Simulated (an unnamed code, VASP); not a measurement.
# Na16Mo7O32 (V_Mo hop (3.9 A)): VASP beside the unnamed code

One calculation is typed for both programs; each brings its own data sets and cutoff. How far apart do they land? The structure shown is the end of the unnamed-code relaxation below.

Main program and level: unnamed code; plane waves, with VASP 6.6.1 beside it; single point at PBEsol.

## 1. Set-up

The cell holds 55 atoms: 16 Na, 7 Mo and 32 O. Cell: a = 9.086 Å, b = 9.086 Å, c = 9.086 Å, α = 90.0°, β = 90.0°, γ = 90.0°. It derives from Na2MoO4 (Na2MoO4 (Fd-3m)). Nearest the centre at fractional (0.625, 0.375, 0.375): Mo22 at 2.01 Å, O42 at 2.26 Å, O46 at 2.26 Å, O26 at 2.27 Å, O48 at 2.53 Å, O35 at 2.56 Å, O38 at 2.56 Å, Na4 at 3.16 Å. The cell carries charge −6.

## 2. The unnamed code: relaxation, PBEsol

The unnamed code runs on its default PAW (the set named soft_2) files.

This run makes the geometry at which the two programs are then compared.

File input.yaml:

```yaml
crystal:
  lattice:
    - [9.08573038, 0.0, 0.0]
    - [0.0, 9.08573038, 0.0]
    - [0.0, 0.0, 9.08573038]
  atoms:
    - { symbol: Na, position: [0.125, 0.125, 0.125] }
    - { symbol: Na, position: [0.125, 0.625, 0.625] }
    - { symbol: Na, position: [0.625, 0.125, 0.625] }
    - { symbol: Na, position: [0.625, 0.625, 0.125] }
    - { symbol: Na, position: [0.125, 0.375, 0.375] }
    - { symbol: Na, position: [0.125, 0.875, 0.875] }
    - { symbol: Na, position: [0.625, 0.375, 0.875] }
    - { symbol: Na, position: [0.625, 0.875, 0.375] }
    - { symbol: Na, position: [0.375, 0.375, 0.125] }
    - { symbol: Na, position: [0.375, 0.875, 0.625] }
    - { symbol: Na, position: [0.875, 0.375, 0.625] }
    - { symbol: Na, position: [0.875, 0.875, 0.125] }
    - { symbol: Na, position: [0.375, 0.125, 0.375] }
    - { symbol: Na, position: [0.375, 0.625, 0.875] }
    - { symbol: Na, position: [0.875, 0.125, 0.875] }
    - { symbol: Na, position: [0.875, 0.625, 0.375] }
    - { symbol: Mo, position: [0.0, 0.0, 0.5] }
    - { symbol: Mo, position: [0.0, 0.5, 0.0] }
    - { symbol: Mo, position: [0.5, 0.0, 0.0] }
    - { symbol: Mo, position: [0.25, 0.25, 0.75] }
    - { symbol: Mo, position: [0.25, 0.75, 0.25] }
    - { symbol: Mo, position: [0.75, 0.25, 0.25] }
    - { symbol: Mo, position: [0.75, 0.75, 0.75] }
    - { symbol: O, position: [0.36275759, 0.36275759, 0.86275759] }
    - { symbol: O, position: [0.36275759, 0.86275759, 0.36275759] }
    - { symbol: O, position: [0.86275759, 0.36275759, 0.36275759] }
    - { symbol: O, position: [0.86275759, 0.86275759, 0.86275759] }
    - { symbol: O, position: [0.38724241, 0.11275759, 0.11275759] }
    - { symbol: O, position: [0.38724241, 0.61275759, 0.61275759] }
    - { symbol: O, position: [0.88724241, 0.11275759, 0.61275759] }
    - { symbol: O, position: [0.88724241, 0.61275759, 0.11275759] }
    - { symbol: O, position: [0.11275759, 0.11275759, 0.38724241] }
    - { symbol: O, position: [0.11275759, 0.61275759, 0.88724241] }
    - { symbol: O, position: [0.61275759, 0.11275759, 0.88724241] }
    - { symbol: O, position: [0.61275759, 0.61275759, 0.38724241] }
    - { symbol: O, position: [0.11275759, 0.38724241, 0.11275759] }
    - { symbol: O, position: [0.11275759, 0.88724241, 0.61275759] }
    - { symbol: O, position: [0.61275759, 0.38724241, 0.61275759] }
    - { symbol: O, position: [0.61275759, 0.88724241, 0.11275759] }
    - { symbol: O, position: [0.13724241, 0.13724241, 0.86275759] }
    - { symbol: O, position: [0.13724241, 0.63724241, 0.36275759] }
    - { symbol: O, position: [0.63724241, 0.13724241, 0.36275759] }
    - { symbol: O, position: [0.63724241, 0.63724241, 0.86275759] }
    - { symbol: O, position: [0.13724241, 0.36275759, 0.63724241] }
    - { symbol: O, position: [0.13724241, 0.86275759, 0.13724241] }
    - { symbol: O, position: [0.63724241, 0.36275759, 0.13724241] }
    - { symbol: O, position: [0.63724241, 0.86275759, 0.63724241] }
    - { symbol: O, position: [0.38724241, 0.38724241, 0.38724241] }
    - { symbol: O, position: [0.38724241, 0.88724241, 0.88724241] }
    - { symbol: O, position: [0.88724241, 0.38724241, 0.88724241] }
    - { symbol: O, position: [0.88724241, 0.88724241, 0.38724241] }
    - { symbol: O, position: [0.36275759, 0.13724241, 0.63724241] }
    - { symbol: O, position: [0.36275759, 0.63724241, 0.13724241] }
    - { symbol: O, position: [0.86275759, 0.13724241, 0.13724241] }
    - { symbol: O, position: [0.86275759, 0.63724241, 0.63724241] }
total_charge: -6
basis:
  ecutwfc: 420
  xc_grid: 2
hamiltonian:
  xc: pbesol
kpoints:
  mp_grid: { grid: [1, 1, 1], shift: [0.25, 0.25, 0.25] }
scf:
  occupations: { method: fixed }
  max_iter: 120
output:
  forces: true
relax:
  f_tol: 0.02
  max_steps: 70
  random_displacement: { amplitude: 0.03, seed: 8597 }
```

Started as:

```bash
dft run input.yaml --threads 4 --pin off --max-ram 14131MiB --backend cpu --events-out ev --progress --plain --runs-dir out
```

Numbers of over 12 decimals in the logs are rounded to 6 here.

The log of the run:

```text
The last accepted step is kept in <dir> (removed where the run ends without a failure and the disk answers)
Engine: dft, aarch64-unknown-linux-gnu
Pseudopotentials: kind: paw
Pseudopotential: Na, paw, valence charge 9, recommended cutoff 420 eV (normal), Na.paw
Pseudopotential: Mo, paw, valence charge 14, recommended cutoff 420 eV (normal), Mo.paw
Pseudopotential: O, paw, valence charge 6, recommended cutoff 420 eV (normal), O.paw
Functional definition: PBEsol
  exchange = pbesol_x
  correlation = pbesol_c
Crystal: 55 atoms, lattice volume = 750.032 Å³
Basis set: ecut = 420 eV, 14771 PW (Γ), exchange–correlation on 128×128×128 points (8 copies of the dense FFT grid, shifted against one another)
Bands: 275, of which v1, the nominal top of the filled ones, is band 220 counted from 1 (219 counted from 0)
Symmetry: 1 space group operations
k-points: 1
Non-local potential: Na, projectors of the file, l = 0: 3, l = 1: 2, l = 2: 1
Non-local potential: Mo, projectors of the file, l = 0: 3, l = 1: 2, l = 2: 2, l = 3: 1
Non-local potential: O, projectors of the file, l = 0: 2, l = 1: 2, l = 2: 1
PAW form: soft (Blöchl's): semilocal exchange-correlation on the pseudo side does not see the compensation charge
PAW frozen core: Na, regenerated for the run's functional, and the local potential with it (the file was generated under x = pbe(κ = 0.804, μ = 0.219515), c = pbe(β = 0.066725))
PAW frozen core: Mo, regenerated for the run's functional, and the local potential with it (the file was generated under x = pbe(κ = 0.804, μ = 0.219515), c = pbe(β = 0.066725))
PAW frozen core: O, regenerated for the run's functional, and the local potential with it (the file was generated under x = pbe(κ = 0.804, μ = 0.219515), c = pbe(β = 0.066725))
PAW one-centre angular grid: Na, 110 points (default); XC on 64 Gauss nodes
PAW one-centre angular grid: Mo, 590 points (default); XC on 64 Gauss nodes
PAW one-centre angular grid: O, 110 points (default); XC on 64 Gauss nodes
Initial density: superposition of atomic densities (neutral atoms scaled as one to the charged cell's electrons: chi_scale 0, normalization atom), corrected by the library's trained network
Initial wavefunctions: pseudopotential atomic-orbital guess
Functional: x = pbesol(κ = 0.804, μ = 0.123457), c = pbesol(β = 0.046)
SCF iter   1: F=—  HF=-75832.414686 eV  |F-HF|=—  |Δ(HF+E_count)|=         —  Δρ=6.35e-2  dr2=6.45e1  ethr=1.77e-3  ⟨swp⟩=4.0  Hψ=819  notcnv=0  defer=46
preconditioner: auto → Resta (q_TF=auto, 2.496 Å⁻¹)  ε∞=3.6  [insulator: Δε(μ)=3.626 eV  Ē_g=15.727 eV  n_scr=202 (ndim 8)  ℏωp=25.4 eV  f_vac=0.052  ε∞_Penn≈3.6]
SCF iter   2: F=—  HF=-75834.517639 eV  |F-HF|=—  |Δ(HF+E_count)|=    2.10e0  Δρ=1.92e-1  dr2=7.08e2  ethr=1.77e-3  ⟨swp⟩=3.0  Hψ=491  notcnv=0  defer=52  recentre
SCF iter   3: F=—  HF=-75827.926127 eV  |F-HF|=—  |Δ(HF+E_count)|=    6.59e0  Δρ=5.04e-2  dr2=5.22e1  ethr=1.77e-3  ⟨swp⟩=3.0  Hψ=409  notcnv=0  defer=43
SCF iter   4: F=—  HF=-75822.569474 eV  |F-HF|=—  |Δ(HF+E_count)|=    5.36e0  Δρ=3.56e-2  dr2=3.37e1  ethr=1.77e-3  ⟨swp⟩=2.0  Hψ=311  notcnv=0  defer=50
SCF iter   5: F=—  HF=-75817.796793 eV  |F-HF|=—  |Δ(HF+E_count)|=    4.77e0  Δρ=1.54e-2  dr2=9.13e0  ethr=1.77e-3  ⟨swp⟩=2.0  Hψ=313  notcnv=0  defer=48
SCF iter   6: F=—  HF=-75817.939932 eV  |F-HF|=—  |Δ(HF+E_count)|=   1.43e-1  Δρ=5.87e-2  dr2=5.92e1  ethr=1.77e-3  ⟨swp⟩=2.0  Hψ=400  notcnv=0  defer=49  recentre
SCF iter   7: F=—  HF=-75817.479565 eV  |F-HF|=—  |Δ(HF+E_count)|=   4.60e-1  Δρ=6.22e-2  dr2=6.74e1  ethr=1.77e-3  ⟨swp⟩=3.0  Hψ=339  notcnv=0  defer=45
SCF iter   8: F=—  HF=-75820.026934 eV  |F-HF|=—  |Δ(HF+E_count)|=    2.55e0  Δρ=1.09e-1  dr2=2.57e2  ethr=1.77e-3  ⟨swp⟩=1.0  Hψ=294  notcnv=0  defer=52  recentre
SCF iter   9: F=—  HF=-75818.702637 eV  |F-HF|=—  |Δ(HF+E_count)|=    1.32e0  Δρ=9.71e-2  dr2=2.14e2  ethr=1.77e-3  ⟨swp⟩=2.0  Hψ=303  notcnv=0  defer=45
SCF iter  10: F=—  HF=-75816.848000 eV  |F-HF|=—  |Δ(HF+E_count)|=    1.85e0  Δρ=8.15e-3  dr2=1.26e0  ethr=1.77e-3  ⟨swp⟩=2.0  Hψ=246  notcnv=0  defer=48
SCF iter  11: F=—  HF=-75816.910751 eV  |F-HF|=—  |Δ(HF+E_count)|=   6.28e-2  Δρ=1.54e-2  dr2=5.14e0  ethr=2.87e-4  ⟨swp⟩=2.0  Hψ=394  notcnv=0  defer=53  recentre
SCF iter  12: F=—  HF=-75816.860751 eV  |F-HF|=—  |Δ(HF+E_count)|=   5.00e-2  Δρ=2.20e-2  dr2=7.81e0  ethr=2.87e-4  ⟨swp⟩=3.0  Hψ=248  notcnv=0  defer=53
SCF iter  13: F=—  HF=-75816.928094 eV  |F-HF|=—  |Δ(HF+E_count)|=   6.73e-2  Δρ=1.58e-2  dr2=5.19e0  ethr=2.87e-4  ⟨swp⟩=2.0  Hψ=300  notcnv=0  defer=53
SCF iter  14: F=—  HF=-75816.841915 eV  |F-HF|=—  |Δ(HF+E_count)|=   8.62e-2  Δρ=1.23e-2  dr2=3.17e0  ethr=2.87e-4  ⟨swp⟩=1.0  Hψ=234  notcnv=0  defer=41
SCF iter  15: F=—  HF=-75816.761125 eV  |F-HF|=—  |Δ(HF+E_count)|=   8.08e-2  Δρ=1.99e-2  dr2=6.08e0  ethr=2.87e-4  ⟨swp⟩=2.0  Hψ=247  notcnv=0  defer=46
[...]
relax step   7: F+E_penalty+E_count = -75821.56547770 eV  Δ(F+E_penalty+E_count) = -1.207e-3 eV  max|allowed force component| = 1.297e-2 eV/Å  Δτ_max = 0.0087 Å  (10 SCF iters, accepted)
SCF converged after 10 iterations
Free energy (F): -75821.565478 eV
Harris-Foulkes:  -75821.565478 eV  (|F-HF|=2.88e-8)
Internal energy: -75821.565478 eV  (E = F + TS)
E sigma→0 (E₀):  -75821.565478 eV
Fermi energy:    7.233671 eV
--- Per-component energies (eV) ---
  E_band       = -5488.846830
  E_kinetic    = 10664.510417
  E_local      = -42758.190461  (includes V_loc(G=0)·N_el)
  E_nonlocal   = 4425.786969
  E_hartree    = 15191.961910
  E_xc         = -4260.249918
  E_vxc        = -5433.126597  (∫ρ·V_xc dr)
  E_paw        = -30932.293255  (= ΣΔE_a)
  E_vpaw       = -2771.824378  (= ΣTr[D̂ρ^β])
  E_aug_tail   = 0.079087  (compensation charges beyond the density's cutoff)
  E_ewald      = -28156.639635
  E_core_change = 3.469409  (= ΣΔE_core)
  E_smearing   = -0.000000  (= −TS)
  E_closure    = 0.000000  (closes the sum)
  E_deformation_potential = -80.185266  (in the stress; not in F)
  Σ components = -75821.565478   (vs F -75821.565478, Δ=0.00e0)
--- Forces (eV/Å), atoms counted from 1 ---
  atom   1  Na    -0.00225629     0.00031474    -0.00095811
  atom   2  Na     0.00051792     0.00053069    -0.00171439
  atom   3  Na    -0.00140376     0.00317085    -0.00093969
  atom   4  Na    -0.00224541     0.00027214     0.00229054
  atom   5  Na     0.00309796    -0.00238005     0.00004344
  atom   6  Na     0.00363013    -0.00152881    -0.00053318
  atom   7  Na    -0.00145484     0.00127487    -0.00163454
  atom   8  Na    -0.00089408    -0.00253524     0.00006921
  atom   9  Na    -0.00031000    -0.00364925     0.00164933
  atom  10  Na    -0.00113370    -0.00273139    -0.00214227
  atom  11  Na    -0.00268094    -0.00075577     0.00008273
  atom  12  Na    -0.00007802    -0.00153991     0.00018982
  atom  13  Na    -0.00350559     0.00332878    -0.00264075
  atom  14  Na    -0.00005185    -0.00243736    -0.00011961
  atom  15  Na    -0.00154951     0.00020801    -0.00143339
  atom  16  Na    -0.00285770    -0.00044079     0.00197731
  atom  17  Mo    -0.00498228    -0.00365938    -0.00206053
  atom  18  Mo    -0.00820910    -0.00199565    -0.00798788
  atom  19  Mo     0.00160083    -0.00059781    -0.00070832
  atom  20  Mo    -0.00318670     0.00172880     0.00922260
  atom  21  Mo    -0.00300434     0.01297108     0.00570140
  atom  22  Mo     0.00385543    -0.00546813    -0.00594207
  atom  23  Mo     0.01156232     0.00832117     0.01274673
  atom  24  O     -0.00243516     0.00044521    -0.00149739
[...]
atom  48  O      0.00650381    -0.00217497     0.00209685
  atom  49  O     -0.00179740     0.00252806     0.00434124
  atom  50  O      0.00679954     0.00496364     0.00428582
  atom  51  O      0.00573101     0.00315331     0.00358479
  atom  52  O      0.00561336    -0.00542779    -0.00388950
  atom  53  O      0.00930957    -0.00258106    -0.00663897
  atom  54  O     -0.00209089     0.00765906     0.00722612
  atom  55  O     -0.00817093    -0.00062490     0.00125916
  max |Σ_I F_I| component: 8.04e-5 eV/Å
--- Relaxed structure (7 steps of the walk, 7 accepted, 0 SCFs on fresh bases) ---
  F+E_penalty+E_count = -75821.56547770 eV   max|allowed force component| = 1.297e-2 eV/Å
  atoms:
    - { symbol: Na, position: [0.132675, 0.132078, 0.131813] }
    - { symbol: Na, position: [0.129353, 0.620291, 0.620253] }
    - { symbol: Na, position: [0.620990, 0.128420, 0.620384] }
    - { symbol: Na, position: [0.621123, 0.620570, 0.128810] }
    - { symbol: Na, position: [0.127877, 0.378604, 0.378329] }
    - { symbol: Na, position: [0.133885, 0.865087, 0.864609] }
    - { symbol: Na, position: [0.620913, 0.379735, 0.873845] }
    - { symbol: Na, position: [0.621047, 0.873874, 0.379366] }
    - { symbol: Na, position: [0.378977, 0.378878, 0.127919] }
    - { symbol: Na, position: [0.380118, 0.874168, 0.620430] }
    - { symbol: Na, position: [0.874113, 0.380047, 0.620352] }
    - { symbol: Na, position: [0.865645, 0.865515, 0.133081] }
    - { symbol: Na, position: [0.379164, 0.128242, 0.378609] }
    - { symbol: Na, position: [0.380143, 0.620827, 0.874162] }
    - { symbol: Na, position: [0.865522, 0.133883, 0.864787] }
    - { symbol: Na, position: [0.874448, 0.621036, 0.379360] }
    - { symbol: Mo, position: [0.000744364, 0.000639061, 0.498501] }
    - { symbol: Mo, position: [0.000827245, 0.499077, 0.000543392] }
    - { symbol: Mo, position: [0.499423, 0.000519645, 0.00038344] }
    - { symbol: Mo, position: [0.247928, 0.247690, 0.752232] }
    - { symbol: Mo, position: [0.248034, 0.752411, 0.247498] }
    - { symbol: Mo, position: [0.752654, 0.247780, 0.247450] }
    - { symbol: Mo, position: [0.752952, 0.752632, 0.752396] }
    - { symbol: O, position: [0.355925, 0.355591, 0.873313] }
    - { symbol: O, position: [0.356081, 0.873495, 0.355394] }
    - { symbol: O, position: [0.873701, 0.355785, 0.355355] }
    - { symbol: O, position: [0.866841, 0.866628, 0.866280] }
    - { symbol: O, position: [0.384531, 0.111838, 0.111611] }
    - { symbol: O, position: [0.348780, 0.654679, 0.654674] }
    - { symbol: O, position: [0.889217, 0.111961, 0.613022] }
    - { symbol: O, position: [0.889316, 0.613659, 0.111865] }
    - { symbol: O, position: [0.111993, 0.111812, 0.383515] }
    - { symbol: O, position: [0.112240, 0.613359, 0.888894] }
    - { symbol: O, position: [0.613883, 0.111711, 0.888691] }
    - { symbol: O, position: [0.654547, 0.654021, 0.348679] }
    - { symbol: O, position: [0.111948, 0.383879, 0.111622] }
    - { symbol: O, position: [0.112066, 0.888904, 0.612790] }
    - { symbol: O, position: [0.654611, 0.348003, 0.654300] }
    - { symbol: O, position: [0.613836, 0.888719, 0.111582] }
    - { symbol: O, position: [0.133553, 0.133366, 0.865249] }
    - { symbol: O, position: [0.127972, 0.643555, 0.355719] }
    - { symbol: O, position: [0.643965, 0.127622, 0.355761] }
    - { symbol: O, position: [0.645058, 0.644768, 0.873734] }
    - { symbol: O, position: [0.127882, 0.355988, 0.643440] }
    - { symbol: O, position: [0.133704, 0.865438, 0.133155] }
    - { symbol: O, position: [0.643936, 0.356148, 0.127377] }
    - { symbol: O, position: [0.645017, 0.873843, 0.644472] }
    - { symbol: O, position: [0.349144, 0.349469, 0.349131] }
    - { symbol: O, position: [0.384958, 0.889407, 0.889072] }
    - { symbol: O, position: [0.889411, 0.384900, 0.889177] }
    - { symbol: O, position: [0.889337, 0.889426, 0.384140] }
    - { symbol: O, position: [0.356242, 0.127645, 0.643498] }
    - { symbol: O, position: [0.356344, 0.643635, 0.127505] }
    - { symbol: O, position: [0.865697, 0.133495, 0.133079] }
    - { symbol: O, position: [0.874309, 0.644813, 0.644469] }
```

It took 1.8 min on 4 threads of Arm Neoverse V1, shared host; peak memory 1.3 GiB.

(Continued in part 2 of 2.)

[Lines on the potential files, build, host, timing and source positions are cut from VASP's logs without a mark.]

[Logs are printed without paths, hosts, clocks, repeated set-up lines and the standing remarks that a program may print on its own settings, such as how far it seeks lower states.]

[Hosts, paths, dates, database ids (printed as entryN), source tags and the programs' standing remarks are cut or masked in the printed files.]
